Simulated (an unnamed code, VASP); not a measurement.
# ZrSe2: VASP beside the unnamed code

One calculation is typed for both programs; each brings its own data sets. How far apart do they land? The cell is taken from a series of runs on this material, whose earlier steps may have relaxed, scaled, displaced or heated it; both programs get it as it stands.

Program: the unnamed code. Level of theory: plane waves, with VASP 6.6.1 beside it; LDA. Results are calculated unless marked as measured.

**1. The starting structure**

The structure is trigonal, space group P-3m1 (No. 164). The conventional cell has a = 3.697 Å, b = 3.697 Å, c = 5.953 Å, α = 90.00°, β = 90.00°, γ = 120.00°. Nearest to Zr lie 6 Se at 2.66 Å. Nearest to Se lie 3 Zr at 2.66 Å. Farther neighbours and most contacts between anions are not listed.

Coordinates:

```xyz
3
Lattice="3.6969 0.0000 0.0000 -1.8485 3.2016 0.0000 0.0000 0.0000 5.9530" Properties=species:S:1:pos:R:3 pbc="T T T"
Zr    0.0000    0.0000    0.0000
Se    0.0000    2.1344    1.5814
Se    1.8485    1.0672    4.3716
```

**2. VASP: zone-centre phonons, LDA**

Second derivatives magnify differences that forces hide, and they need a tight electronic threshold.

Lines of VASP's logs that name or quote its potential files are left out.

INCAR

```
SYSTEM = ZrSe2
PREC = Accurate
ENCUT = 500
EDIFF = 1E-08
NELM = 120
ISMEAR = 0
SIGMA = 0.02
LREAL = .FALSE.
ALGO = Normal
GGA = PW92
NBANDS = 18
LASPH = .TRUE.
LORBIT = 11
LWAVE = .FALSE.
LCHARG = .FALSE.
ISIF = 2
IBRION = 8
GGA_COMPAT = .FALSE.
KPAR = 2
```

POSCAR

```
ZrSe2
1.0
    3.6969250890      0.0000000000      0.0000000000
   -1.8484625445      3.2016310430      0.0000000000
    0.0000000000      0.0000000000      5.9530062794
Zr Se
1 2
Direct
    0.0000000000      0.0000000000      0.0000000000
    0.3333333333      0.6666666667      0.2656511238
    0.6666666667      0.3333333333      0.7343488762
```

KPOINTS

```
Automatic mesh
0
Gamma
9 9 6
0 0 0
```

PAW data sets: Zr_sv and Se (LDA family, release 64).

Launch:

```sh
> mpirun -np 2 vasp_std
```

Numbers of over 12 decimals in the logs are rounded to 6 here.

Log:

```text
[banner, memory and clock lines left out]
running    2 mpi-ranks, on    1 nodes
 distrk:  each k-point on    1 cores,    2 groups
 distr:  one band on    1 cores,    1 groups

 POSCAR found type information on POSCAR ZrSe
 POSCAR found :  2 types and       3 ions
|                                                                             |
|               ----> ADVICE to this user running VASP <----                  |
|                                                                             |
|     You enforced a specific xc type in the INCAR file but a different       |
|     [... a line on the potential file left out ...]
|     I HOPE YOU KNOW WHAT YOU ARE DOING!                                     |
|                                                                             |

 LDA part: xc-table for (Slater(with rela. corr.)+PW92), standard interpolation
 POSCAR, INCAR and KPOINTS ok, starting setup
 FFT: planning ... GRIDC
 FFT: planning ... GRID_SOFT
 FFT: planning ... GRID
 WAVECAR not read
 entering main loop
       N       E                     dE             d eps       ncg     rms          rms(c)
DAV:   1     0.160980349629E+03    0.16098E+03   -0.11584E+04  2232   0.119E+03
DAV:   2    -0.135026900947E+02   -0.17448E+03   -0.17095E+03  2894   0.281E+02
DAV:   3    -0.228200067111E+02   -0.93173E+01   -0.92375E+01  3516   0.584E+01
DAV:   4    -0.231121424279E+02   -0.29214E+00   -0.29186E+00  3232   0.836E+00
DAV:   5    -0.231166866614E+02   -0.45442E-02   -0.45423E-02  3254   0.912E-01    0.145E+01
DAV:   6    -0.217428047598E+02    0.13739E+01   -0.51859E+00  2550   0.123E+01    0.597E+00
DAV:   7    -0.216567388071E+02    0.86066E-01   -0.47603E-01  2580   0.382E+00    0.291E+00
DAV:   8    -0.216446098374E+02    0.12129E-01   -0.99571E-02  3002   0.174E+00    0.501E-01
DAV:   9    -0.216436012956E+02    0.10085E-02   -0.13092E-02  2538   0.840E-01    0.235E-01
DAV:  10    -0.216435553771E+02    0.45919E-04   -0.24181E-03  3240   0.284E-01    0.103E-01
DAV:  11    -0.216434739618E+02    0.81415E-04   -0.43136E-04  2602   0.111E-01    0.265E-02
DAV:  12    -0.216434744827E+02   -0.52091E-06   -0.25442E-05  2844   0.333E-02    0.863E-03
DAV:  13    -0.216434737611E+02    0.72157E-06   -0.43821E-06  2810   0.105E-02    0.302E-03
DAV:  14    -0.216434737935E+02   -0.32416E-07   -0.53175E-07  3076   0.404E-03    0.170E-03
DAV:  15    -0.216434737801E+02    0.13487E-07   -0.85417E-08  2550   0.162E-03    0.482E-04
DAV:  16    -0.216434737794E+02    0.67052E-09   -0.10694E-08  1476   0.638E-04
   1 F= -.21643474E+02 E0= -.21643391E+02  d E =-.165144E-03
 Linear response reoptimize wavefunctions to high precision
DAV:   1    -0.216434737796E+02   -0.19850E-09   -0.10086E-09  1748   0.222E-04
DAV:   2    -0.216434737796E+02   -0.90949E-11   -0.12602E-10  1404   0.732E-05
 Linear response DOF=           4
 Linear response progress:
  Degree of freedom:   1/  4
       N       E                     dE             d eps       ncg     rms          rms(c)
RMM:   1    -0.708801970481E+00   -0.70880E+00    0.31334E+00  5550   0.149E+01
RMM:   2    -0.656258431582E+00    0.52544E-01   -0.21495E-01  8007   0.286E+00    0.209E-01
RMM:   3    -0.658538893201E+00   -0.22805E-02   -0.37914E-02  9428   0.856E-01    0.813E-02
RMM:   4    -0.660883172465E+00   -0.23443E-02   -0.74051E-03 11846   0.290E-01    0.514E-02
RMM:   5    -0.661239975007E+00   -0.35680E-03   -0.51076E-04 11828   0.917E-02    0.170E-02
RMM:   6    -0.661209670062E+00    0.30305E-04   -0.89563E-05 12491   0.407E-02    0.182E-03
RMM:   7    -0.661182293414E+00    0.27377E-04   -0.29413E-05 12554   0.202E-02    0.148E-03
RMM:   8    -0.661187495569E+00   -0.52022E-05   -0.13832E-05 13047   0.118E-02    0.701E-04
RMM:   9    -0.661194254185E+00   -0.67586E-05   -0.85247E-06 12980   0.776E-03    0.111E-04
RMM:  10    -0.661196632834E+00   -0.23786E-05   -0.62046E-06 13368   0.545E-03    0.768E-05
RMM:  11    -0.661196464280E+00    0.16855E-06   -0.46651E-06 13516   0.417E-03    0.137E-04
RMM:  12    -0.661196408470E+00    0.55810E-07   -0.40128E-06 13172   0.332E-03    0.179E-04
RMM:  13    -0.661196860154E+00   -0.45168E-06   -0.32263E-06 13266   0.273E-03    0.208E-04
RMM:  14    -0.661197970210E+00   -0.11101E-05   -0.27392E-06 12844   0.231E-03    0.220E-04
RMM:  15    -0.661199404674E+00   -0.14345E-05   -0.24844E-06 12683   0.198E-03    0.227E-04
RMM:  16    -0.661200752140E+00   -0.13475E-05   -0.20076E-06 12209   0.173E-03    0.196E-04
 first order change of Fermi-energy  -0.90314E-04
 force on displaced ion       1 direction 1 :  -2.707   0.000   0.000
 Linear response progress:
  Degree of freedom:   2/  4
       N       E                     dE             d eps       ncg     rms          rms(c)
RMM:   1    -0.783534526145E+00   -0.78353E+00    0.34785E+00  2508   0.153E+01
RMM:   2    -0.732504922356E+00    0.51030E-01   -0.19679E-01  3558   0.269E+00    0.221E-01
RMM:   3    -0.735147505051E+00   -0.26426E-02   -0.41769E-02  4285   0.798E-01    0.895E-02
RMM:   4    -0.738183133506E+00   -0.30356E-02   -0.10031E-02  5220   0.267E-01    0.676E-02
RMM:   5    -0.738446972685E+00   -0.26384E-03   -0.23535E-04  5202   0.625E-02    0.364E-02
RMM:   6    -0.738488956922E+00   -0.41984E-04   -0.50295E-05  5085   0.336E-02    0.460E-03
RMM:   7    -0.738453827005E+00    0.35130E-04   -0.19742E-05  5488   0.166E-02    0.145E-03
RMM:   8    -0.738461385400E+00   -0.75584E-05   -0.11675E-05  5489   0.841E-03    0.101E-03
RMM:   9    -0.738464789186E+00   -0.34038E-05   -0.79663E-06  5537   0.486E-03    0.300E-04
RMM:  10    -0.738464620746E+00    0.16844E-06   -0.11080E-06  5888   0.310E-03    0.164E-04
RMM:  11    -0.738463666437E+00    0.95431E-06   -0.68476E-06  5838   0.223E-03    0.407E-05
RMM:  12    -0.738463536542E+00    0.12990E-06   -0.58807E-06  5996   0.166E-03    0.332E-05
RMM:  13    -0.738463722399E+00   -0.18586E-06   -0.30404E-06  5849   0.129E-03    0.126E-05
RMM:  14    -0.738463651221E+00    0.71179E-07   -0.29171E-06  5927   0.105E-03    0.243E-05
RMM:  15    -0.738463659275E+00   -0.80546E-08   -0.28958E-06  5822   0.870E-04    0.251E-05
RMM:  16    -0.738463801208E+00   -0.14193E-06   -0.99777E-07  5853   0.737E-04    0.260E-05
RMM:  17    -0.738463965976E+00   -0.16477E-06   -0.10499E-06  5832   0.636E-04    0.229E-05
 first order change of Fermi-energy  -0.97024E-04
 force on displaced ion       1 direction 3 :   0.000   0.000 -13.435
 Linear response progress:
  Degree of freedom:   3/  4
       N       E                     dE             d eps       ncg     rms          rms(c)
RMM:   1    -0.874619474421E-01   -0.87462E-01   -0.24005E-02 22559   0.133E+00
RMM:   2    -0.805740739040E-01    0.68879E-02   -0.58362E-03 17145   0.374E-01    0.983E-02
RMM:   3    -0.809252484991E-01   -0.35117E-03   -0.99229E-04 18900   0.125E-01    0.551E-02
RMM:   4    -0.813458309561E-01   -0.42058E-03   -0.27822E-04 18326   0.744E-02    0.108E-02
RMM:   5    -0.813375260990E-01    0.83049E-05   -0.82444E-05 20261   0.305E-02    0.531E-03
RMM:   6    -0.813555262421E-01   -0.18000E-04   -0.16798E-05 21915   0.128E-02    0.268E-03
RMM:   7    -0.813607988105E-01   -0.52726E-05    0.50028E-07 22107   0.567E-03    0.165E-03
RMM:   8    -0.813637886001E-01   -0.29898E-05   -0.60999E-06 22194   0.296E-03    0.438E-04
RMM:   9    -0.813647901577E-01   -0.10016E-05    0.55366E-06 23026   0.145E-03    0.280E-04
RMM:  10    -0.813651978634E-01   -0.40771E-06   -0.14558E-06 23076   0.762E-04    0.808E-05
RMM:  11    -0.813652948981E-01   -0.97035E-07    0.17327E-06 23382   0.413E-04    0.728E-05
RMM:  12    -0.813653243929E-01   -0.29495E-07   -0.39843E-07 22557   0.250E-04    0.224E-05
RMM:  13    -0.813652978746E-01    0.26518E-07    0.45539E-07 23300   0.163E-04    0.893E-06
RMM:  14    -0.813653289770E-01   -0.31102E-07   -0.12909E-07 22796   0.118E-04    0.821E-06
RMM:  15    -0.813653393061E-01   -0.10329E-07    0.14015E-07 23278   0.928E-05    0.435E-06
RMM:  16    -0.813653313041E-01    0.80020E-08   -0.27312E-08 22407   0.802E-05    0.310E-06
 first order change of Fermi-energy   0.14149E-04
 force on displaced ion       2 direction 1 :  -3.698   0.000   0.001
 Linear response progress:
  Degree of freedom:   4/  4
       N       E                     dE             d eps       ncg     rms          rms(c)
RMM:   1    -0.108272841702E+00   -0.10827E+00   -0.14469E-02  5594   0.133E+00
RMM:   2    -0.100041260881E+00    0.82316E-02   -0.50872E-03  4314   0.362E-01    0.174E-01
RMM:   3    -0.100216629334E+00   -0.17537E-03   -0.71112E-04  4584   0.117E-01    0.114E-01
RMM:   4    -0.100402399495E+00   -0.18577E-03   -0.22744E-04  4759   0.610E-02    0.434E-02
RMM:   5    -0.100487607794E+00   -0.85208E-04   -0.56721E-05  4911   0.337E-02    0.113E-02
RMM:   6    -0.100485907023E+00    0.17008E-05   -0.21654E-05  5237   0.152E-02    0.433E-03
RMM:   7    -0.100479424338E+00    0.64827E-05    0.16460E-06  5126   0.784E-03    0.116E-03
RMM:   8    -0.100479022023E+00    0.40232E-06   -0.35971E-06  5354   0.352E-03    0.646E-04
RMM:   9    -0.100480212541E+00   -0.11905E-05    0.19221E-06  5278   0.194E-03    0.147E-04
RMM:  10    -0.100480510800E+00   -0.29826E-06    0.37854E-06  5618   0.930E-04    0.597E-05
RMM:  11    -0.100480541746E+00   -0.30945E-07   -0.31895E-07  5486   0.478E-04    0.361E-05
RMM:  12    -0.100480577663E+00   -0.35918E-07    0.71515E-07  5441   0.276E-04    0.175E-05
RMM:  13    -0.100480575239E+00    0.24242E-08   -0.45868E-07  5487   0.167E-04    0.102E-05
RMM:  14    -0.100480585151E+00   -0.99121E-08    0.61122E-08  5532   0.110E-04    0.698E-06
 first order change of Fermi-energy  -0.13078E+00
 force on displaced ion       2 direction 3 :   0.000   0.000  -8.774
 Linear response finished
```

Hardware: 2 MPI ranks of Intel Xeon Platinum 8375C at 2.90GHz (Ice Lake), shared host.

From OUTCAR (step 2):

```text
ion  position               nearest neighbor table
   1  0.000  0.000  0.000-   2 2.66   3 2.66   3 2.66   2 2.66   3 2.66   2 2.66
   2  0.333  0.667  0.266-   1 2.66   1 2.66   1 2.66
   3  0.667  0.333  0.734-   1 2.66   1 2.66   1 2.66

  LATTYP: Found a hexagonal cell.
 ALAT       =     3.6969250890
 C/A-ratio  =     1.6102588330

 Subroutine GETGRP returns: Found 12 space group operations
 (whereof 12 operations were pure point group operations)

The static configuration has the point symmetry D_3d.

 Found     62 irreducible k-points:

   k-points           NKPTS =     62   k-points in BZ     NKDIM =     62   number of bands    NBANDS=     18

   dimension x,y,z NGX =    28 NGY =   28 NGZ =   48
   dimension x,y,z NGXF=    56 NGYF=   56 NGZF=   96

   ENCUT  =  500.0 eV  36.75 Ry    6.06 a.u.   6.74  6.74 10.85*2*pi/ulx,y,z

   NELECT =      24.0000    total number of electrons

 k-points in reciprocal lattice and weights: Automatic mesh
   0.00000000  0.00000000  0.00000000       0.002
   0.11111111  0.00000000  0.00000000       0.012
   0.22222222  0.00000000  0.00000000       0.012
   0.33333333  0.00000000  0.00000000       0.012
   0.44444444  0.00000000  0.00000000       0.012
   0.11111111  0.11111111  0.00000000       0.012
   0.22222222  0.11111111  0.00000000       0.025
   0.33333333  0.11111111  0.00000000       0.025
   0.44444444  0.11111111  0.00000000       0.012
[...]
0.33333333  0.22222222  0.50000000       0.025
   0.33333333  0.33333333  0.50000000       0.004

 average (electrostatic) potential at core
       1 -78.7259       2 -58.6754       3 -58.6754

  Total        0.0817142      0.0817142      0.0871345      0.0000000      0.0000000      0.0000000
  in kB        1.8580605      1.8580605      1.9813097      0.0000000      0.0000000      0.0000000
  external PRESSURE =       1.8991435 kB  Pullay stress =       0.0000000 kB

  energy-cutoff  :      500.00
  volume of cell :       70.46
      direct lattice vectors                 reciprocal lattice vectors
     3.696925089  0.000000000  0.000000000     0.270495067  0.156170400  0.000000000
    -1.848462545  3.201631043  0.000000000     0.000000000  0.312340800  0.000000000
     0.000000000  0.000000000  5.953006279     0.000000000  0.000000000  0.167982353

 POSITION                                       TOTAL-FORCE (eV/Angst)
 -----------------------------------------------------------------------------------
      0.00000      0.00000      0.00000         0.000000      0.000000      0.000000
     -0.00000      2.13442      1.58142        -0.000000      0.000000      0.030555
      1.84846      1.06721      4.37158         0.000000     -0.000000     -0.030555
 -----------------------------------------------------------------------------------
    total drift:                               -0.000000     -0.000000     -0.000000

 Eigenvectors and eigenvalues of the dynamical matrix
 ----------------------------------------------------

   1 f  =    7.535054 THz    47.344142 2PiTHz  251.342357 cm-1    31.162467 meV
             X         Y         Z           dx          dy          dz
      0.000000  0.000000  0.000000    -0.000000    0.000000   -0.796214
     -0.000000  2.134421  1.581423    -0.000000    0.000000    0.427810
      1.848463  1.067210  4.371583     0.000000   -0.000000    0.427810

   2 f  =    5.790489 THz    36.382715 2PiTHz  193.149922 cm-1    23.947527 meV
             X         Y         Z           dx          dy          dz
      0.000000  0.000000  0.000000    -0.000000   -0.000000    0.000000
     -0.000000  2.134421  1.581423    -0.000000   -0.000000    0.707107
      1.848463  1.067210  4.371583     0.000000    0.000000   -0.707107

   3 f  =    4.342676 THz    27.285835 2PiTHz  144.856062 cm-1    17.959855 meV
             X         Y         Z           dx          dy          dz
      0.000000  0.000000  0.000000    -0.000000    0.000000   -0.000000
     -0.000000  2.134421  1.581423    -0.000008    0.707107   -0.000000
      1.848463  1.067210  4.371583     0.000008   -0.707107   -0.000000

   4 f  =    4.342676 THz    27.285835 2PiTHz  144.856062 cm-1    17.959855 meV
             X         Y         Z           dx          dy          dz
      0.000000  0.000000  0.000000     0.000000    0.000000    0.000000
     -0.000000  2.134421  1.581423    -0.707107   -0.000008   -0.000000
      1.848463  1.067210  4.371583     0.707107    0.000008    0.000000

   5 f  =    3.359767 THz    21.110038 2PiTHz  112.069760 cm-1    13.894873 meV
             X         Y         Z           dx          dy          dz
      0.000000  0.000000  0.000000     0.000005    0.801539   -0.000000
     -0.000000  2.134421  1.581423    -0.000003   -0.422809   -0.000000
      1.848463  1.067210  4.371583    -0.000003   -0.422809   -0.000000

   6 f  =    3.359767 THz    21.110038 2PiTHz  112.069760 cm-1    13.894873 meV
             X         Y         Z           dx          dy          dz
      0.000000  0.000000  0.000000    -0.801539    0.000005    0.000000
     -0.000000  2.134421  1.581423     0.422809   -0.000003    0.000000
      1.848463  1.067210  4.371583     0.422809   -0.000003    0.000000

   7 f/i=    0.000836 THz     0.005251 2PiTHz    0.027877 cm-1     0.003456 meV
             X         Y         Z           dx          dy          dz
      0.000000  0.000000  0.000000     0.000000    0.000000    0.605015
     -0.000000  2.134421  1.581423     0.000000    0.000000    0.563009
      1.848463  1.067210  4.371583     0.000000    0.000000    0.563009

   8 f/i=    0.030116 THz     0.189222 2PiTHz    1.004547 cm-1     0.124548 meV
             X         Y         Z           dx          dy          dz
      0.000000  0.000000  0.000000    -0.597495    0.023138    0.000000
     -0.000000  2.134421  1.581423    -0.566349    0.021932    0.000000
      1.848463  1.067210  4.371583    -0.566349    0.021932    0.000000

   9 f/i=    0.030116 THz     0.189222 2PiTHz    1.004547 cm-1     0.124548 meV
             X         Y         Z           dx          dy          dz
      0.000000  0.000000  0.000000     0.023138    0.597495   -0.000000
     -0.000000  2.134421  1.581423     0.021932    0.566349   -0.000000
      1.848463  1.067210  4.371583     0.021932    0.566349   -0.000000

 ELASTIC MODULI CONTR FROM IONIC RELAXATION (kBar)
 Direction    XX          YY          ZZ          XY          YZ          ZX
 --------------------------------------------------------------------------------
 XX        -517.3670   -282.0240   -603.1707     -0.0000    276.3565      0.0000
 YY        -282.0240   -517.3670   -603.1707      0.0000   -276.3565     -0.0000
 ZZ        -603.1707   -603.1707   -910.2300     -0.0000      0.0000      0.0000
 XY          -0.0000      0.0000     -0.0000   -117.6715      0.0000    252.2526
 YZ         276.3565   -276.3565      0.0000      0.0000   -649.0349     -0.0000
 ZX           0.0000     -0.0000      0.0000    252.2526     -0.0000   -540.7543
 --------------------------------------------------------------------------------
```

The k-mesh is coarse for a metal.

[end of part 1 of 2]

[Lines on the potential files, build, host, timing and source positions are cut from VASP's logs without a mark.]

[Logs are printed without paths, hosts, clocks, repeated set-up lines and the standing remarks that a program may print on its own settings, such as how far it seeks lower states.]

[Hosts, paths, dates, database ids (printed as entryN), source tags and the programs' standing remarks are cut or masked in the printed files.]

[VASP runs that did not converge can be left out without a line of their own.]
